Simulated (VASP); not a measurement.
# LiMg (R-3m) in VASP: further runs

The runs below take LiMg through single point, with PBEsol.

All numbers are computed with VASP 6.6.1; they aren't measurements. Logs are shortened: lines on timing, memory, paths and dates and some standing lists are left out, and cuts for length are marked.

**1. The cell of the first run**

It takes space group R-3m (No. 166, trigonal). The conventional cell has a = 3.128 Å, b = 3.128 Å, c = 15.014 Å, α = 90.00°, β = 90.00°, γ = 120.00°. Within 4.1 Å of Li (site symmetry -3m) lie 6 Mg at 3.09 Å and 6 Li at 3.13 Å. Within 4.1 Å of Mg (site symmetry -3m) lie 6 Li at 3.09 Å and 6 Mg at 3.13 Å.

**2. Single point, PBEsol (biaxial strain in the a-b plane: +1.0 %, then relaxed in part)**

Input file INCAR:

```
PREC = Accurate
ENCUT = 520
EDIFF = 1E-6
ISMEAR = 0
SIGMA = 0.1
LREAL = False
LASPH = True
NELM = 60
ALGO = Fast
ISIF = 2
LWAVE = False
LCHARG = False
GGA = PS
NBANDS = 16
```

Input file KPOINTS:

```
Automatic mesh
0
Gamma
  15 15 4
```

Input file POSCAR:

```
LiMg
1.0
    3.1275663249      0.0000000000      0.0000000000
   -1.5637831625      2.7085518894      0.0000000000
    0.0000000000      0.0000000000     15.0138339509
Li Mg
3 3
Direct
    0.0000000000      0.0000000000      0.0000000000
    0.6666666667      0.3333333333      0.3333333333
    0.3333333333      0.6666666667      0.6666666667
    0.6666666667      0.3333333333      0.8333333333
    0.3333333333      0.6666666667      0.1666666667
    0.0000000000      0.0000000000      0.5000000000
```

Potentials or basis: VASP PAW PBE potentials, release 64 (Li_sv, Mg).

The run is started by

```bash
$ cat potpaw_PBE.64/Li_sv/POTCAR potpaw_PBE.64/Mg/POTCAR > POTCAR
$ mpirun -np 1 vasp_std > vasp.out
```

OUTCAR:

```text
PREC = Accurate
   ENCUT = 520
   EDIFF = 1E-6
   ISMEAR = 0
   LREAL = False
   LASPH = True
   NELM = 60
   ISIF = 2
   GGA = PS

 ion  position               nearest neighbor table
   1  0.000  0.000  0.000-   4 3.09   5 3.09   4 3.09   5 3.09   4 3.09   5 3.09
   2  0.667  0.333  0.333-   5 3.09   5 3.09   5 3.09   6 3.09   6 3.09   6 3.09
   3  0.333  0.667  0.667-   4 3.09   4 3.09   4 3.09   6 3.09   6 3.09   6 3.09
   4  0.667  0.333  0.833-   3 3.09   3 3.09   3 3.09   1 3.09   1 3.09   1 3.09
   5  0.333  0.667  0.167-   2 3.09   2 3.09   2 3.09   1 3.09   1 3.09   1 3.09
   6  0.000  0.000  0.500-   2 3.09   3 3.09   2 3.09   3 3.09   2 3.09   3 3.09

  LATTYP: Found a hexagonal cell.
 ALAT       =     3.1275663249
 C/A-ratio  =     4.8004845913

  Lattice vectors:

 A1 = (   3.1275663249,   0.0000000000,   0.0000000000)
 A2 = (  -1.5637831625,   2.7085518894,   0.0000000000)
 A3 = (   0.0000000000,   0.0000000000,  15.0138339509)

Analysis of symmetry for initial positions (statically):
=====================================================================
 Subroutine PRICEL returns following result:

  LATTYP: Found a trigonal (rhomboedric) cell.
 ALAT       =     5.3204033181
 COS(alpha) =     0.8272198091

  Lattice vectors:

 A1 = (   1.5637831623,  -0.9028506297,  -5.0046113165)
 A2 = (  -1.5637831621,  -0.9028506300,  -5.0046113180)
 A3 = (  -0.0000000002,   1.8057012597,  -5.0046113165)

   3 primitive cells build up your supercell.

 Routine SETGRP: Setting up the symmetry group for a
 hexagonal supercell.

 Subroutine GETGRP returns: Found 12 space group operations
 (whereof 12 operations were pure point group operations)
 out of a pool of 24 trial point group operations.

The static configuration has the point symmetry D_3d.

Analysis of symmetry for dynamics (positions and initial velocities):
=====================================================================
 Subroutine PRICEL returns following result:

  LATTYP: Found a trigonal (rhomboedric) cell.
 ALAT       =     5.3204033181
 COS(alpha) =     0.8272198091

  Lattice vectors:

 A1 = (   1.5637831623,  -0.9028506297,  -5.0046113165)
 A2 = (  -1.5637831621,  -0.9028506300,  -5.0046113180)
 A3 = (  -0.0000000002,   1.8057012597,  -5.0046113165)

   3 primitive cells build up your supercell.

[... 109 lines left out ...]
   EDIFFG = 0.1E-04   stopping-criterion for IOM
   NSW    =      0    number of steps for IOM
   IBRION =     -1    ionic relax: 0-MD 1-quasi-New 2-CG
   NFREE  =      0    steps in history (QN), initial steepest desc. (CG)
   ISIF   =      2    stress and relaxation
   ISYM   =      2    0-nonsym 1-usesym 2-fastsym
   POTIM  = 0.5000    time-step for ionic-motion
   TEBEG  =    0.0;   TEEND  =   0.0 temperature during run
   PSTRESS=    0.0 pullay stress
   NELECT =      15.0000    total number of electrons
   NUPDOWN=      -1.0000    fix difference up-down
   EMIN   =  10.00;   EMAX   =-10.00  energy-range for DOS
   EFERMI =   0.00;   METHOD = LEGACY
   ISMEAR =     0;   SIGMA  =   0.10  broadening in eV -4-tet -1-fermi 0-gaus
   EFERMI_NEDOS =   21; number of points for ismear=-14 and -15
   IALGO  =     68    algorithm
   IMIX   =      4    mixing-type and parameters
     AMIX     =   0.40;   BMIX     =  1.00
     AMIX_MAG =   1.60;   BMIX_MAG =  1.00
  volume/ion in A,a.u.               =      21.20       143.05
  Fermi-wavevector in a.u.,A,eV,Ry     =   0.802836  1.517140  8.769575  0.644546
  Thomas-Fermi vector in A             =   1.910589
   LORBIT       =      0    0 simple, 1 ext, 2 COOP (PROOUT), +10 PAW based schemes
   GGA     = PS    functional components
   LHFCALC =     F    Hartree Fock is set to
   AEXX    =    0.0000 exact exchange contribution
   IVDW    =     0    specifies the selected vdW correction
   LEPSILON=     F    determine dielectric tensor
   LRPA    =     F    only Hartree local field effects (RPA)
 non-spin polarized calculation
 RMM-DIIS sequential band-by-band and
 Gauss-broadening in eV      SIGMA  =   0.10
  energy-cutoff  :      520.00
  volume of cell :      127.18
 maximum number of plane-waves:      3450
   NGX = 11   NGY = 11   NGZ = 55

 number of electron      14.9999993 magnetization

 Free energy of the ion-electron system (eV)
  ---------------------------------------------------
  ext. energy  EPLUGINS =         0.00000000
  ---------------------------------------------------
  free energy    TOTEN  =       -11.26904750 eV

  energy without entropy =      -11.25512489  energy(sigma->0) =      -11.26208620

 E-fermi :   1.6421     XC(G=0):  -7.8973

 val. band max:        1.6405407801   @ k =   0.4000   0.2000   0.0000
 cond. band min:       1.6463682487   @ k =   0.4000   0.0000   0.0000
 fundamental gap:      0.0058274686
 Fermi energy:         1.6420513881

 k-point     1 :       0.0000    0.0000    0.0000
  band No.  band energies     occupation
      1     -44.0995      2.00000
      2     -44.0995      2.00000
      3     -44.0994      2.00000
      4      -4.0474      2.00000
      5      -3.7061      2.00000
      6      -3.7061      2.00000
[... 433 lines left out ...]
      3     -44.0887      2.00000
      4       1.1482      2.00000
      5       1.1482      2.00000
      6       1.2114      2.00000
[... 8 lines left out ...]
     15       5.2514      0.00000
     16       5.9087      0.00000

 [... further k-points ...]

------------------------ aborting loop because EDIFF is reached ----------------------------------------

  FORCE on cell =-STRESS in cart. coord.  units (eV):
  Direction    XX          YY          ZZ          XY          YZ          ZX
  --------------------------------------------------------------------------------------
  -------------------------------------------------------------------------------------
  Total       -0.5867853     -0.5867853     -0.0281227      0.0000000      0.0000000     -0.0000000
  in kB       -7.3918727     -7.3918727     -0.3542682      0.0000000      0.0000000     -0.0000000
  external PRESSURE =      -5.0460046 kB  Pullay stress =       0.0000000 kB

 VOLUME and BASIS-vectors are now :
 -----------------------------------------------------------------------------
  energy-cutoff  :      520.00
  volume of cell :      127.18
      direct lattice vectors                 reciprocal lattice vectors
     3.127566325  0.000000000  0.000000000     0.319737424  0.184600488  0.000000000
    -1.563783163  2.708551889  0.000000000     0.000000000  0.369200976  0.000000000
     0.000000000  0.000000000 15.013833951     0.000000000  0.000000000  0.066605239

 POSITION                                       TOTAL-FORCE (eV/Angst)
 -----------------------------------------------------------------------------------
      0.00000      0.00000      0.00000        -0.000000      0.000000      0.000000
      1.56378      0.90285      5.00461        -0.000000     -0.000000     -0.000000
     -0.00000      1.80570     10.00922         0.000000      0.000000      0.000000
      1.56378      0.90285     12.51153         0.000000      0.000000      0.000000
     -0.00000      1.80570      2.50231         0.000000      0.000000      0.000000
      0.00000      0.00000      7.50692         0.000000      0.000000      0.000000
 -----------------------------------------------------------------------------------
    total drift:                                0.000000      0.000000      0.000000

  FREE ENERGIE OF THE ION-ELECTRON SYSTEM (eV)
  ---------------------------------------------------
  free  energy   TOTEN  =       -11.2690475042 eV

  energy  without entropy=      -11.2551248928  energy(sigma->0) =      -11.26208620
```

Run time: 2.6 min. Hardware: 1 thread of Intel Xeon 6975P-C (Granite Rapids), shared host; peak memory 0.35 GiB.

What came out:

```
Free energy            : -11.2690 eV
Band gap on the k mesh : zero (an odd number of electrons rules out a gap without spin polarisation)
```

Caveat: the cell differs from its parent crystal (biaxial strain in the a-b plane: +1.0 %, then relaxed in part); the cutoff is under 1.25 times the usual one of these potentials, so pressure, stress and relaxed cells hold a basis-set (Pulay) error; the PAW data sets were made with another functional, which shifts forces and pressure a little.

**3. Single point, PBEsol (biaxial strain in the a-b plane: +1.0 %)**

Input file INCAR:

```
PREC     = Accurate       # precision mode
ENCUT    = 520            # plane-wave cutoff, eV
EDIFF    = 1E-7           # SCF threshold, eV
ISMEAR   = 0              # smearing method
SIGMA    = 0.1            # smearing width, eV
LREAL    = False          # projectors in reciprocal space
LASPH    = True           # aspherical terms in the spheres
NELM     = 80             # most SCF steps
ALGO     = Fast           # electronic algorithm
ISIF     = 2              # what is computed and relaxed
LWAVE    = False          # write WAVECAR
LCHARG   = False          # write CHGCAR
GGA      = PS             # functional
NBANDS   = 16             # bands
```

KPOINTS is that of step 2.

POSCAR, as its differences from that of step 2:

```diff
@@ -4,3 +4,3 @@
    -1.5637831625      2.7085518894      0.0000000000
-    0.0000000000      0.0000000000     15.0138339509
+    0.0000000000      0.0000000000     14.9609523105
 Li Mg
```

Potentials or basis: VASP PAW PBE potentials, release 64 (Li_sv, Mg).

The run is started by

```bash
$ cat potpaw_PBE.64/Li_sv/POTCAR potpaw_PBE.64/Mg/POTCAR > POTCAR
$ mpirun -np 1 vasp_std > vasp.out
```

Run time: 3.4 min. Hardware: 1 thread of Intel Xeon 6975P-C (Granite Rapids), shared host; peak memory 0.35 GiB.

Results (log left out):

```
Free energy            : -11.2687 eV
Band gap on the k mesh : zero (an odd number of electrons rules out a gap without spin polarisation)
```

Levels at points of the mesh, in eV from the Fermi level:
```
           k point  band 4  band 5  band 6  band 7  band 8  band 9  band 10  band 11  band 12  band 13
(0.00, 0.00, 0.00)   -5.70   -5.35   -5.35   -2.51   -2.51   -0.73     1.31     4.43     4.43     9.86
(0.00, 0.00, 0.50)   -5.60   -5.60   -5.19   -2.94   -1.52   -1.52     2.43     2.43     6.17     7.84
```

Caveat: the cell differs from its parent crystal (biaxial strain in the a-b plane: +1.0 %); the cutoff is under 1.25 times the usual one of these potentials, so pressure, stress and relaxed cells hold a basis-set (Pulay) error; the PAW data sets were made with another functional, which shifts forces and pressure a little.
